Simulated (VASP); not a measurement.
# Which magnetic order does FeBiO3 take?, part 3 of 4

Is FeBiO3 a ferromagnet or an antiferromagnet at this level? The start is a cell from a database of measured crystal structures.

VASP 6.6.1, plane waves and PAW; the level of theory is named at each step.

Still holding for the runs below: The magnetic state follows from one typed start and may not be the lowest.

So far, largest spin moment in the PAW sphere (μB): step 2 (magnetic order, 10 atoms, start order ferro) 4.35.

**3. Magnetic order, 20 atoms, start order antiferro q=(0,1/2,1/2) (continued)**

Level of this step: PBE, DFT+U (Fe d 4.5 eV), spin-polarised, from moments of both signs; plane waves and PAW (Fe, Bi_d, O) (VASP).

Spin moment in the PAW sphere by atom:

| atom | spin moment in the PAW sphere (μB) |
| --- | --- |
| Fe1 | 4.24 |
| Fe2 | -4.24 |
| Fe3 | 4.24 |
| Fe4 | -4.24 |
| Bi5 | 0.00 |
| Bi6 | 0.00 |
| Bi7 | 0.00 |
| Bi8 | 0.00 |
| O9 | -0.04 |
| O10 | 0.04 |
| O11 | 0.14 |
| O12 | -0.14 |
| O13 | -0.04 |
| O14 | 0.04 |
| O15 | -0.14 |
| O16 | 0.14 |
| O17 | 0.04 |
| O18 | -0.04 |
| O19 | -0.04 |
| O20 | 0.04 |

Force by atom:

| atom | x (eV/Å) | y (eV/Å) | z (eV/Å) | size |
| --- | --- | --- | --- | --- |
| Fe1 | -0.009 | -0.024 | -0.127 | 0.130 |
| Fe2 | -0.009 | -0.024 | -0.127 | 0.130 |
| Fe3 | -0.025 | 0.005 | -0.127 | 0.130 |
| Fe4 | -0.025 | 0.005 | -0.127 | 0.130 |
| Bi5 | 0.012 | 0.025 | -0.108 | 0.111 |
| Bi6 | 0.012 | 0.025 | -0.108 | 0.111 |
| Bi7 | 0.027 | -0.002 | -0.108 | 0.111 |
| Bi8 | 0.027 | -0.002 | -0.108 | 0.111 |
| O9 | -0.113 | 0.368 | 0.090 | 0.395 |
| O10 | -0.113 | 0.368 | 0.090 | 0.395 |
| O11 | -0.233 | -0.353 | 0.058 | 0.426 |
| O12 | -0.233 | -0.353 | 0.058 | 0.426 |
| O13 | 0.377 | -0.075 | 0.088 | 0.394 |
| O14 | 0.377 | -0.075 | 0.088 | 0.394 |
| O15 | -0.422 | -0.025 | 0.058 | 0.426 |
| O16 | -0.422 | -0.025 | 0.058 | 0.426 |
| O17 | 0.124 | 0.364 | 0.088 | 0.394 |
| O18 | 0.124 | 0.364 | 0.088 | 0.394 |
| O19 | 0.262 | -0.282 | 0.090 | 0.395 |
| O20 | 0.262 | -0.282 | 0.090 | 0.395 |

Spin density in the ac plane at fractional y = 0.000, with atoms of Fe and Bi within 0.2 Å of it.

Ten even steps from '0' (0.0 e/Å³) to '9' (5.7 e/Å³), each cell a mean:
```
0000000000000000
0000000000000000
0000000000000000
0000000000000000
0000000001210000
0000000001573000
0000000000498300
0000000000146410
0000000000001100
0000000000000000
0000000000000000
0000000000000000
0000000000000000
0000000000000000
0000000000000000
0000000000000000
0111000000000000
0157300000000000
0049830000000000
0014640000000000
0000110000000000
0000000000000000
0000000000000000
0000000000000000
```
Columns run along a (5.6 Å), rows up along c (9.8 Å). Atoms in or near the plane, at fractional coordinates: Fe at (0.22, 0.22), Fe at (0.72, 0.72), Bi at (0.00, 0.00), Bi at (0.50, 0.50).

Valence density in the ac plane at fractional y = 0.000, with atoms of Fe and Bi within 0.2 Å of it. It is the smooth field of the valence electrons, not physical close to the nuclei.

Ten even steps from '_' (0.04 × 1e0 e/Å³) to '@' (9.31 × 1e0 e/Å³), each cell a mean:
```
%%##--____..--==::__________..++
--==::______..----..__________..
________________....____________
________________________________
____________________....________
__________________..==++::______
____________________--##**::____
______________________--++--____
________________________....____
__________..::..________________
__________..==**==..____________
__________..==%%@@++..____..::..
::__________..++%%##--____..--==
--..__________..--==::______..--
..________________....________..
________________________________
__......________________________
__..==++::______________________
____--##**::____________________
______--++--____________________
________....____________________
__________________________..::..
==..______________________..==**
@@++..____..::..__________..==@@
```
Columns run along a (5.6 Å), rows up along c (9.8 Å). Atoms in or near the plane, at fractional coordinates: Fe at (0.22, 0.22), Fe at (0.72, 0.72), Bi at (0.00, 0.00), Bi at (0.50, 0.50).

The largest moment at the end is 4.24 μB, and the moments of the cell sum to 0.00 μB.

**4. Magnetic order, 20 atoms, start order antiferro q=(0,0,1/2)**

File INCAR:

```
SYSTEM = FeBiO3
PREC = Normal
ENCUT = 480
EDIFF = 1E-06
NELM = 150
ISMEAR = -1
SIGMA = 0.05
LREAL = Auto
ALGO = Normal
GGA = PE
NBANDS = 102
ISPIN = 2
MAGMOM = 4 -4 4 -4 0 0 0 0 0 0 0 0 0 0 0 0 0 0 0 0
LDAU = .TRUE.
LDAUTYPE = 2
LDAUL = 2 -1 -1
LDAUU = 4.5 0 0
LDAUJ = 0 0 0
LDAUPRINT = 1
LASPH = .TRUE.
LMAXMIX = 4
LORBIT = 11
LWAVE = .FALSE.
LCHARG = .FALSE.
KPAR = 4
AMIX = 0.2
BMIX = 1E-04
AMIX_MAG = 0.8
BMIX_MAG = 1E-04
```

File POSCAR:

```
FeBiO3
1.0
    2.7938000000      1.6130011821      4.6223333333
   -2.7938000000      1.6130011821      4.6223333333
    0.0000000000     -6.4520047282      9.2446666666
Fe Bi O
4 4 12
Direct
    0.2212000000      0.2212000000      0.1106000000
    0.2212000000      0.2212000000      0.6106000000
    0.7212000000      0.7212000000      0.3606000000
    0.7212000000      0.7212000000      0.8606000000
    0.0000000000      0.0000000000      0.0000000000
    0.0000000000      0.0000000000      0.5000000000
    0.5000000000      0.5000000000      0.2500000000
    0.5000000000      0.5000000000      0.7500000000
    0.3973000000      0.5233000000      0.4711500000
    0.3973000000      0.5233000000      0.9711500000
    0.9423000000      0.3973000000      0.2616500000
    0.9423000000      0.3973000000      0.7616500000
    0.5233000000      0.9423000000      0.1986500000
    0.5233000000      0.9423000000      0.6986500000
    0.4423000000      0.0233000000      0.4486500000
    0.4423000000      0.0233000000      0.9486500000
    0.0233000000      0.8973000000      0.2211500000
    0.0233000000      0.8973000000      0.7211500000
    0.8973000000      0.4423000000      0.0116500000
    0.8973000000      0.4423000000      0.5116500000
```

File KPOINTS:

```
Automatic mesh
0
Gamma
8 8 4
0 0 0
```

PAW data sets: Fe, Bi_d and O (PBE family, release 64).

Run with:

```sh
> mpirun -np 4 vasp_std
```

The program printed:

```text
[banner, memory and clock lines left out]
running    4 mpi-ranks, on    1 nodes
[...]
LDA part: xc-table for (Slater+PW92), standard interpolation
|                                                                             |
|           W    W    AA    RRRRR   N    N  II  N    N   GGGG   !!!           |
|           W    W   A  A   R    R  NN   N  II  NN   N  G    G  !!!           |
|           W    W  A    A  R    R  N N  N  II  N N  N  G       !!!           |
|           W WW W  AAAAAA  RRRRR   N  N N  II  N  N N  G  GGG   !            |
|           WW  WW  A    A  R   R   N   NN  II  N   NN  G    G                |
|           W    W  A    A  R    R  N    N  II  N    N   GGGG   !!!           |
|                                                                             |
|     Your reciprocal lattice and k-lattice belong to different lattice       |
|     classes:                                                                |
|                                                                             |
|        The reciprocal lattice is base-centered monoclinic,                  |
|        whereas your k-lattice is rhombohedral (trigonal).                   |
|                                                                             |
|     Results are often still useful ...                                      |
|                                                                             |

 POSCAR, INCAR and KPOINTS ok, starting setup
[...]
entering main loop
       N       E                     dE             d eps       ncg     rms          rms(c)
DAV:   1     0.241538118812E+04    0.24154E+04   -0.71524E+04 53856   0.190E+03
DAV:   2     0.406104780587E+03   -0.20093E+04   -0.19008E+04 54416   0.569E+02
DAV:   3    -0.955090947088E+02   -0.50161E+03   -0.44659E+03 60324   0.273E+02
DAV:   4    -0.156889691336E+03   -0.61381E+02   -0.60243E+02 64756   0.970E+01
[...]
DAV:  23    -0.124835603379E+03   -0.13622E-05   -0.94026E-06 55716   0.239E-02    0.119E-02
DAV:  24    -0.124835601780E+03    0.15982E-05   -0.25912E-06 41610   0.271E-02    0.741E-03
DAV:  25    -0.124835601714E+03    0.65838E-07   -0.87830E-07 32644   0.219E-02
   1 F= -.12483560E+03 E0= -.12483560E+03  d E =-.284967E-09  mag=    -0.0000
```

Run time: 20 min. Hardware: 4 MPI ranks of Intel Xeon 6975P-C (Granite Rapids), shared host; peak memory 11 GiB.

From OUTCAR (step 4):

```text
  Total        4.3461702      4.2903812      6.8915058     -0.0388859     -0.0130123     -0.1255639
  in kB       27.8576711     27.5000799     44.1725228     -0.2492468     -0.0834053     -0.8048275
  external PRESSURE =      33.1767579 kB  Pullay stress =       0.0000000 kB

 POSITION                                       TOTAL-FORCE (eV/Angst)
 -----------------------------------------------------------------------------------
      0.00000      0.00000      3.06738        -0.063812      0.169236     -0.164121
      0.00000     -3.22600      7.68971        -0.063812      0.169236     -0.164121
      0.00000      0.00000     10.00088        -0.067027     -0.149242     -0.041130
      0.00000     -3.22600     14.62321        -0.067027     -0.149242     -0.041130
      0.00000      0.00000      0.00000        -0.017209     -0.047410     -0.129185
      0.00000     -3.22600      4.62233        -0.017209     -0.047410     -0.129185
      0.00000      0.00000      6.93350        -0.013881      0.050457     -0.080271
      0.00000     -3.22600     11.55583        -0.013881      0.050457     -0.080271
     -0.35202     -1.55493      8.61094        -0.107846      0.336133      0.093324
     -0.35202     -4.78094     13.23328        -0.107846      0.336133      0.093324
      1.52262      0.47261      8.61094        -0.252009     -0.371035      0.041647
      1.52262     -2.75339     13.23328        -0.252009     -0.371035      0.041647
     -1.17060      1.08232      8.61094         0.437267     -0.017530      0.040767
     -1.17060     -2.14368     13.23328         0.437267     -0.017530      0.040767
[...]
-----------------------------------------------------------------------------------
    total drift:                               -0.000084     -0.000018     -0.094554

  FREE ENERGIE OF THE ION-ELECTRON SYSTEM (eV)
  ---------------------------------------------------
  free  energy   TOTEN  =      -124.8356017145 eV

  energy  without entropy=     -124.8356017142  energy(sigma->0) =     -124.83560171

 magnetization (x)
# of ion       s       p       d       tot
------------------------------------------
    1        0.018   0.029   4.216   4.263
    2       -0.018  -0.029  -4.216  -4.263
    3        0.018   0.029   4.216   4.262
    4       -0.018  -0.029  -4.216  -4.262
    5        0.000  -0.002   0.000  -0.001
    6       -0.000   0.002  -0.000   0.001
    7        0.000   0.003   0.000   0.004
    8       -0.000  -0.003  -0.000  -0.004
    9       -0.001  -0.039   0.000  -0.040
   10        0.001   0.039   0.000   0.040
   11        0.010   0.149   0.000   0.159
   12       -0.010  -0.149   0.000  -0.159
   13        0.010   0.145   0.000   0.155
[...]
--------------------------------------------------
tot          0.000   0.000   0.000   0.000

[... 3 further parts left out ...]
[key lines of the parts left out:]
E-fermi :   6.6797
```

The largest moment at the end is 4.26 μB, and the moments of the cell sum to 0.00 μB.

**5. Magnetic order, 20 atoms, start order antiferro q=(1/2,1/2,1/2)**

INCAR is that of step 4.

File POSCAR:

```
FeBiO3
1.0
    5.5876000000      3.2260023642      9.2446666666
    0.0000000000      3.2260023642      9.2446666666
    2.7938000000     -1.6130011820      9.2446666666
Fe Bi O
4 4 12
Direct
    0.8894000000      0.2212000000      0.2212000000
    0.3894000000      0.2212000000      0.2212000000
    0.6394000000      0.7212000000      0.7212000000
    0.1394000000      0.7212000000      0.7212000000
    0.0000000000      0.0000000000      0.0000000000
    0.5000000000      0.0000000000      0.0000000000
    0.7500000000      0.5000000000      0.5000000000
    0.2500000000      0.5000000000      0.5000000000
    0.4658500000      0.5233000000      0.9423000000
    0.9658500000      0.5233000000      0.9423000000
    0.0108500000      0.3973000000      0.5233000000
    0.5108500000      0.3973000000      0.5233000000
    0.5918500000      0.9423000000      0.3973000000
    0.0918500000      0.9423000000      0.3973000000
    0.7608500000      0.0233000000      0.8973000000
    0.2608500000      0.0233000000      0.8973000000
    0.3418500000      0.8973000000      0.4423000000
    0.8418500000      0.8973000000      0.4423000000
    0.2158500000      0.4423000000      0.0233000000
    0.7158500000      0.4423000000      0.0233000000
```

File KPOINTS:

```
Automatic mesh
0
Gamma
4 8 8
0 0 0
```

Run with:

```sh
> mpirun -np 4 vasp_std
```

The program printed:

```text
[banner, memory and clock lines left out]
running    4 mpi-ranks, on    1 nodes
[...]
LDA part: xc-table for (Slater+PW92), standard interpolation
 POSCAR, INCAR and KPOINTS ok, starting setup
[...]
entering main loop
       N       E                     dE             d eps       ncg     rms          rms(c)
DAV:   1     0.241539436636E+04    0.24154E+04   -0.71556E+04 18768   0.190E+03
DAV:   2     0.405640238564E+03   -0.20098E+04   -0.19010E+04 18968   0.569E+02
DAV:   3    -0.955602580206E+02   -0.50120E+03   -0.44619E+03 20988   0.272E+02
DAV:   4    -0.156946337593E+03   -0.61386E+02   -0.60251E+02 22644   0.969E+01
[...]
DAV:  22    -0.124824208963E+03    0.29641E-04   -0.77043E-05 25808   0.114E-01    0.262E-02
DAV:  23    -0.124824210484E+03   -0.15207E-05   -0.14600E-05 19000   0.140E-02    0.134E-02
DAV:  24    -0.124824210273E+03    0.21053E-06   -0.99960E-07 13328   0.120E-02
   1 F= -.12482421E+03 E0= -.12482421E+03  d E =-.369839E-09  mag=     0.0000
```

Elapsed: 23 min, on 4 MPI ranks; peak memory 6 GiB.

From OUTCAR (step 5):

```text
  Total        4.3416869      4.3416869      6.8103518      0.0000007      0.0000000     -0.0000000
  in kB       27.8289347     27.8289347     43.6523496      0.0000046      0.0000000     -0.0000000
  external PRESSURE =      33.1034064 kB  Pullay stress =       0.0000000 kB

 POSITION                                       TOTAL-FORCE (eV/Angst)
 -----------------------------------------------------------------------------------
      5.58760      3.22600     12.31205        -0.000000      0.000000      0.043833
      2.79380      1.61300      7.68971        -0.000000      0.000000      0.043833
      5.58760      3.22600     19.24555         0.000000     -0.000000     -0.310016
      2.79380      1.61300     14.62321         0.000000     -0.000000     -0.310016
      0.00000      0.00000      0.00000        -0.000000     -0.000000     -0.033303
      2.79380      1.61300      4.62233        -0.000000     -0.000000     -0.033303
      5.58760      3.22600     16.17817        -0.000000     -0.000000     -0.189068
      2.79380      1.61300     11.55583        -0.000000     -0.000000     -0.189068
      5.23558      1.67107     17.85561        -0.109960      0.335722      0.114540
      8.02938      3.28407     22.47794        -0.109960      0.335722      0.114540
      1.52262      0.47261      8.61094        -0.235764     -0.263089      0.114540
      4.31642      2.08561     13.23328        -0.235764     -0.263089      0.114540
      4.41700      4.30833     17.85561         0.345724     -0.072633      0.114540
      1.62320      2.69532     13.23328         0.345724     -0.072633      0.114540
[...]
-----------------------------------------------------------------------------------
    total drift:                               -0.000311     -0.000180      0.021806

  FREE ENERGIE OF THE ION-ELECTRON SYSTEM (eV)
  ---------------------------------------------------
  free  energy   TOTEN  =      -124.8242102731 eV

  energy  without entropy=     -124.8242102727  energy(sigma->0) =     -124.82421027

 magnetization (x)
# of ion       s       p       d       tot
------------------------------------------
    1        0.017   0.029   4.217   4.264
    2       -0.017  -0.029  -4.217  -4.264
    3        0.019   0.029   4.218   4.265
    4       -0.019  -0.029  -4.218  -4.265
    5       -0.001   0.005  -0.000   0.004
    6        0.001  -0.005   0.000  -0.004
    7       -0.002  -0.010  -0.001  -0.013
    8        0.002   0.010   0.001   0.013
    9       -0.001  -0.048   0.000  -0.049
   10        0.001   0.048   0.000   0.049
   11       -0.001  -0.048   0.000  -0.049
   12        0.001   0.048   0.000   0.049
   13       -0.001  -0.048   0.000  -0.049
[...]
--------------------------------------------------
tot          0.000   0.000   0.000   0.000

[... 3 further parts left out ...]
[key lines of the parts left out:]
E-fermi :   6.6574
```

Spin moment in the PAW sphere by atom:

| atom | spin moment in the PAW sphere (μB) |
| --- | --- |
| Fe1 | 4.26 |
| Fe2 | -4.26 |
| Fe3 | 4.26 |
| Fe4 | -4.26 |
| Bi5 | 0.00 |
| Bi6 | 0.00 |
| Bi7 | -0.01 |
| Bi8 | 0.01 |
| O9 | -0.05 |
| O10 | 0.05 |
| O11 | -0.05 |
| O12 | 0.05 |
| O13 | -0.05 |
| O14 | 0.05 |
| O15 | -0.16 |
| O16 | 0.16 |
| O17 | -0.16 |
| O18 | 0.16 |
| O19 | -0.16 |
| O20 | 0.16 |

The largest moment at the end is 4.26 μB, and the moments of the cell sum to 0.00 μB.

[end of part 3 of 4]

[Lines on the potential files, build, host, timing and source positions are cut from VASP's logs without a mark.]

[Logs are printed without paths, hosts, clocks, repeated set-up lines and the standing remarks that a program may print on its own settings, such as how far it seeks lower states.]

[Hosts, paths, dates, database ids (printed as entryN), source tags and the programs' standing remarks are cut or masked in the printed files.]

[Runs that stopped without an error message from VASP are left out.]

[In band tables of VASP the shares of atoms and orbitals are scaled to a sum of 1 inside the atoms' spheres.]
